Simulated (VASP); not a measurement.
# MoRu3 (Fm-3m) in VASP: a series of runs

MoRu3 is run at these levels: PBE; tasks: single point.

All numbers are computed with VASP 6.6.1; they aren't measurements. Logs are shortened: lines on timing, memory, paths and dates and some standing lists are left out, and cuts for length are marked.

## (1) The cell of the first run

It takes space group Fm-3m (No. 225, cubic). The conventional cell has a = 6.157 Å, b = 6.157 Å, c = 6.157 Å, α = 90.00°, β = 90.00°, γ = 90.00°. Within 3.5 Å of Mo (site symmetry m-3m) lie 14 Ru at 2.67 to 3.08 Å. Ru (site symmetry -43m) has 4 Mo at 2.67 Å and 10 Ru at 2.67 to 3.08 Å within 3.5 Å. Within 3.5 Å of Ru (site symmetry m-3m) lie 8 Ru at 2.67 Å and 6 Mo at 3.08 Å.

The cell was generated, and may not be a known phase.

## (2) Single point, PBE, collinear spin, ferromagnetic start

File INCAR:

```
  PREC = Accurate
  ENCUT = 500
  EDIFF = 1E-6
  ISMEAR = 0
  SIGMA = 0.1
  LREAL = False
  LASPH = True
  NELM = 200
  ALGO = Normal
  ISIF = 2
  LWAVE = False
  LCHARG = False
  ISPIN = 2
  MAGMOM = 1 1 1 1
  LORBIT = 11
  LMAXMIX = 4
  GGA = PE
  NBANDS = 40
  GGA_COMPAT = False
```

File KPOINTS:

```
Automatic mesh
0
Gamma
  6 6 6
```

File POSCAR:

```
MoRu3
1.0
    0.0000000000      3.0786851138      3.0786851138
    3.0786851138      0.0000000000      3.0786851138
    3.0786851138      3.0786851138      0.0000000000
Mo Ru
1 3
Direct
    0.5000000000      0.5000000000      0.5000000000
    0.7500000000      0.7500000000      0.7500000000
    0.2500000000      0.2500000000      0.2500000000
    0.0000000000      0.0000000000      0.0000000000
```

Potentials or basis: VASP PAW PBE potentials, release 64 (Mo_sv, Ru_pv).

Started as:

```bash
$ cat potpaw_PBE.64/Mo_sv/POTCAR potpaw_PBE.64/Ru_pv/POTCAR > POTCAR
$ mpirun -np 1 vasp_std > vasp.out
```

OUTCAR:

```text
PREC = Accurate
   ENCUT = 500
   EDIFF = 1E-6
   ISMEAR = 0
   LREAL = False
   LASPH = True
   NELM = 200
   ISIF = 2
   ISPIN = 2
   LORBIT = 11
   GGA = PE

 ion  position               nearest neighbor table
   1  0.500  0.500  0.500-   3 2.67   3 2.67   3 2.67   2 2.67   2 2.67   2 2.67   3 2.67   2 2.67
                             4 3.08   4 3.08   4 3.08   4 3.08   4 3.08   4 3.08
   2  0.750  0.750  0.750-   1 2.67   1 2.67   1 2.67   4 2.67   4 2.67   4 2.67   4 2.67   1 2.67
                             3 3.08   3 3.08   3 3.08   3 3.08   3 3.08   3 3.08
   3  0.250  0.250  0.250-   4 2.67   4 2.67   4 2.67   1 2.67   1 2.67   1 2.67   4 2.67   1 2.67
                             2 3.08   2 3.08   2 3.08   2 3.08   2 3.08   2 3.08
   4  0.000  0.000  0.000-   2 2.67   2 2.67   2 2.67   3 2.67   3 2.67   3 2.67   3 2.67   2 2.67
                             1 3.08   1 3.08   1 3.08   1 3.08   1 3.08   1 3.08

  LATTYP: Found a face centered cubic cell.
 ALAT       =     6.1573702276

  Lattice vectors:

 A1 = (   0.0000000000,   3.0786851138,   3.0786851138)
 A2 = (   3.0786851138,   0.0000000000,   3.0786851138)
 A3 = (   3.0786851138,   3.0786851138,   0.0000000000)

Analysis of symmetry for initial positions (statically):
=====================================================================
 Subroutine PRICEL returns:
 Original cell was already a primitive cell.

 Routine SETGRP: Setting up the symmetry group for a
 face centered cubic supercell.

 Subroutine GETGRP returns: Found 48 space group operations
 (whereof 48 operations were pure point group operations)
 out of a pool of 48 trial point group operations.

The static configuration has the point symmetry O_h .

Analysis of symmetry for dynamics (positions and initial velocities):
=====================================================================
 Subroutine PRICEL returns:
 Original cell was already a primitive cell.

 Routine SETGRP: Setting up the symmetry group for a
 face centered cubic supercell.

 Subroutine GETGRP returns: Found 48 space group operations
 (whereof 48 operations were pure point group operations)
 out of a pool of 48 trial point group operations.

The dynamic configuration has the point symmetry O_h .

Analysis of structural, dynamic, and magnetic symmetry:
=====================================================================
 Subroutine PRICEL returns:
 Original cell was already a primitive cell.

 Routine SETGRP: Setting up the symmetry group for a
[... 126 lines left out ...]
   GGA     = PE    functional components
   LHFCALC =     F    Hartree Fock is set to
   AEXX    =    0.0000 exact exchange contribution
   IVDW    =     0    specifies the selected vdW correction
   LEPSILON=     F    determine dielectric tensor
   LRPA    =     F    only Hartree local field effects (RPA)
 spin polarized calculation
 Gauss-broadening in eV      SIGMA  =   0.10
  energy-cutoff  :      500.00
  volume of cell :       58.36
 maximum number of plane-waves:      1524
   NGX = 15   NGY = 15   NGZ = 15

 number of electron      55.9999982 magnetization       2.2279317

 Free energy of the ion-electron system (eV)
  ---------------------------------------------------
  ext. energy  EPLUGINS =         0.00000000
  ---------------------------------------------------
  free energy    TOTEN  =       -36.93714126 eV

  energy without entropy =      -36.90566567  energy(sigma->0) =      -36.92140347

 E-fermi :  12.2765     XC(G=0): -13.6954

 val. band max:       12.2760554455   @ k =   0.1667   0.1667   0.0000
 cond. band min:      12.2811930486   @ k =   0.5000   0.5000   0.0000
 fundamental gap:      0.0051376031
 Fermi energy:        12.2765461191

 spin component 1

 k-point     1 :       0.0000    0.0000    0.0000
  band No.  band energies     occupation
      1     -49.0512      1.00000
      2     -31.0532      1.00000
      3     -31.0532      1.00000
      4     -31.0532      1.00000
      5     -30.9548      1.00000
      6     -30.9548      1.00000
[... 677 lines left out ...]
     39      22.4729      0.00000
     40      22.4903      0.00000
 Fermi energy:        12.2765461191

 spin component 2

 k-point     1 :       0.0000    0.0000    0.0000
  band No.  band energies     occupation
      1     -49.0638      1.00000
      2     -30.4906      1.00000
      3     -30.4906      1.00000
      4     -30.4906      1.00000
      5     -30.4787      1.00000
      6     -30.4787      1.00000
[... 677 lines left out ...]
     39      23.2278      0.00000
     40      23.8108      0.00000

------------------------ aborting loop because EDIFF is reached ----------------------------------------

  FORCE on cell =-STRESS in cart. coord.  units (eV):
  Direction    XX          YY          ZZ          XY          YZ          ZX
  --------------------------------------------------------------------------------------
  -------------------------------------------------------------------------------------
  Total        0.7789993      0.7789993      0.7789993     -0.0000000      0.0000000      0.0000000
  in kB       21.3856186     21.3856186     21.3856186     -0.0000000      0.0000000      0.0000000
  external PRESSURE =      21.3856186 kB  Pullay stress =       0.0000000 kB

 VOLUME and BASIS-vectors are now :
 -----------------------------------------------------------------------------
  energy-cutoff  :      500.00
  volume of cell :       58.36
      direct lattice vectors                 reciprocal lattice vectors
     0.000000000  3.078685114  3.078685114    -0.162406996  0.162406996  0.162406996
     3.078685114  0.000000000  3.078685114     0.162406996 -0.162406996  0.162406996
     3.078685114  3.078685114  0.000000000     0.162406996  0.162406996 -0.162406996

 POSITION                                       TOTAL-FORCE (eV/Angst)
 -----------------------------------------------------------------------------------
      3.07869      3.07869      3.07869        -0.000000     -0.000000     -0.000000
      4.61803      4.61803      4.61803        -0.000000     -0.000000     -0.000000
      1.53934      1.53934      1.53934         0.000000      0.000000      0.000000
      0.00000      0.00000      0.00000        -0.000000     -0.000000     -0.000000
 -----------------------------------------------------------------------------------
    total drift:                                0.000000     -0.000000      0.000000

  FREE ENERGIE OF THE ION-ELECTRON SYSTEM (eV)
  ---------------------------------------------------
  free  energy   TOTEN  =       -36.9371412617 eV

  energy  without entropy=      -36.9056656712  energy(sigma->0) =      -36.92140347

 total charge

# of ion       s       p       d       tot
------------------------------------------
    1        2.375   6.195   3.813  12.383
    2        0.391   6.283   5.956  12.631
    3        0.391   6.283   5.956  12.631
    4        0.380   6.274   5.946  12.600
--------------------------------------------------
tot          3.538  25.036  21.671  50.245

 magnetization (x)

# of ion       s       p       d       tot
------------------------------------------
    1        0.000  -0.005  -0.020  -0.025
    2        0.000   0.003   0.577   0.580
    3        0.000   0.003   0.577   0.580
    4        0.004   0.002   1.040   1.046
--------------------------------------------------
tot          0.004   0.004   2.174   2.182
```

OSZICAR:

```text
N       E                     dE             d eps       ncg     rms          rms(c)
DAV:   1     0.662034657722E+03    0.66203E+03   -0.32423E+04  2560   0.147E+03
DAV:   2    -0.199254412062E+02   -0.68196E+03   -0.66051E+03  2752   0.485E+02
DAV:   3    -0.390098333222E+02   -0.19084E+02   -0.18770E+02  2912   0.895E+01
DAV:   4    -0.391953408094E+02   -0.18551E+00   -0.18535E+00  3328   0.822E+00
DAV:   5    -0.391982068271E+02   -0.28660E-02   -0.28638E-02  2904   0.918E-01    0.259E+01
DAV:   6    -0.371727252450E+02    0.20255E+01   -0.51678E+00  2816   0.159E+01    0.813E+00
DAV:   7    -0.375046754323E+02   -0.33195E+00   -0.32672E+00  2928   0.130E+01    0.819E+00
DAV:   8    -0.369333495587E+02    0.57133E+00   -0.12909E+00  2840   0.928E+00    0.204E+00
DAV:   9    -0.369382574109E+02   -0.49079E-02   -0.51512E-02  2936   0.135E+00    0.119E+00
DAV:  10    -0.369368450810E+02    0.14123E-02   -0.96583E-03  2960   0.708E-01    0.497E-01
DAV:  11    -0.369371645448E+02   -0.31946E-03   -0.49769E-03  2888   0.514E-01    0.254E-01
DAV:  12    -0.369371186522E+02    0.45893E-04   -0.13930E-03  2968   0.204E-01    0.126E-01
DAV:  13    -0.369371368347E+02   -0.18182E-04   -0.21604E-04  2928   0.940E-02    0.608E-02
DAV:  14    -0.369371416454E+02   -0.48108E-05   -0.66503E-05  2944   0.410E-02    0.269E-02
DAV:  15    -0.369371412617E+02    0.38374E-06   -0.60696E-06  2640   0.148E-02
   1 F= -.36937141E+02 E0= -.36921403E+02  d E =-.314756E-01  mag=     2.2275
```

It used 45 s of CPU time on 1 thread of Intel(R) Xeon(R) Processor (Emerald Rapids), with other jobs on the host.

Results:

| Property | Result |
| --- | --- |
| Free energy | -36.9371 eV |
| Pressure | 2.1 GPa |
| Net moment | 2.23 μB per cell |
| Site moments | Mo -0.03; Ru +0.58, +1.05 (each value once) μB |
| Valence electrons inside the program's atomic spheres | Mo 12.38; Ru 12.63, 12.60 (each value once) |

Levels at points of the mesh, in eV from the Fermi level:
Spin up:
```tsv
k point	band 26	band 27	band 28	band 29	band 30	band 31	band 32	band 33
(0.00, 0.00, 0.00)	-0.34	-0.34	0.03	0.03	1.73	1.73	2.16	2.16
(0.50, 0.00, 0.00)	-0.47	-0.47	0.23	0.23	0.63	0.63	1.20	1.40
(0.50, 0.50, 0.00)	-1.02	-0.61	-0.05	0.08	0.40	1.24	1.24	1.30
```
Spin down:
```
           k point  band 24  band 25  band 26  band 27  band 28  band 29
(0.00, 0.00, 0.00)    -2.27    -2.27     0.48     0.48     0.67     0.67
(0.50, 0.00, 0.00)    -3.42    -3.42     0.32     0.32     0.78     0.78
(0.50, 0.50, 0.00)    -1.17    -1.17    -0.69     0.00     0.58     0.66
```

## (3) Single point, PBE

This run uses another cell than the first one, of 13.43 Å³/atom.

File INCAR:

```
SYSTEM = MoRu3
PREC = Accurate ; ENCUT = 500
EDIFF = 1E-6 ; ISMEAR = 0
SIGMA = 0.1 ; LREAL = .False.
LASPH = .True. ; NELM = 120
ALGO = Normal ; ISIF = 2
LWAVE = .False. ; LCHARG = .False.
GGA = PE ; NBANDS = 36
GGA_COMPAT = .False.
```

File KPOINTS:

```
Automatic mesh
0
Gamma
  6 6 6
  0 0 0
```

File POSCAR:

```
MoRu3
1.0
    0.0000000000      2.9947456900      2.9947456900
    2.9947456900      0.0000000000      2.9947456900
    2.9947456900      2.9947456900      0.0000000000
Mo Ru
1 3
Direct
    0.5000000000      0.5000000000      0.5000000000
    0.7500000000      0.7500000000      0.7500000000
    0.2500000000      0.2500000000      0.2500000000
    0.0000000000      0.0000000000      0.0000000000
```

Potentials or basis: VASP PAW PBE potentials, release 64 (Mo_sv, Ru_pv).

Started as:

```bash
$ cat potpaw_PBE.64/Mo_sv/POTCAR potpaw_PBE.64/Ru_pv/POTCAR > POTCAR
$ mpirun -np 1 vasp_std > vasp.out
```

It took 31 s on 1 thread of Intel Xeon (Emerald Rapids), shared host; peak memory 0.18 GiB.

The run converged. Its results:

```yaml
Free_energy: -36.4956 eV
Pressure: 28.2 GPa
Band_gap_on_the_k_mesh: zero (bands 28 and 29 overlap by 0.91 eV)
```

Levels at points of the mesh, in eV from the Fermi level:
| k point | band 24 | band 25 | band 26 | band 27 | band 28 | band 29 | band 30 | band 31 | band 32 | band 33 |
| --- | --- | --- | --- | --- | --- | --- | --- | --- | --- | --- |
| (0.00, 0.00, 0.00) | -2.70 | -2.70 | 0.07 | 0.07 | 0.37 | 0.37 | 2.06 | 2.06 | 2.66 | 2.66 |
| (0.50, 0.00, 0.00) | -3.97 | -3.93 | -0.10 | -0.10 | 0.59 | 0.59 | 0.83 | 0.83 | 1.62 | 1.62 |
| (0.50, 0.50, 0.00) | -1.49 | -1.49 | -1.01 | -0.33 | 0.27 | 0.44 | 0.60 | 1.45 | 1.45 | 1.68 |

Caveat: the cell stands under pressure.
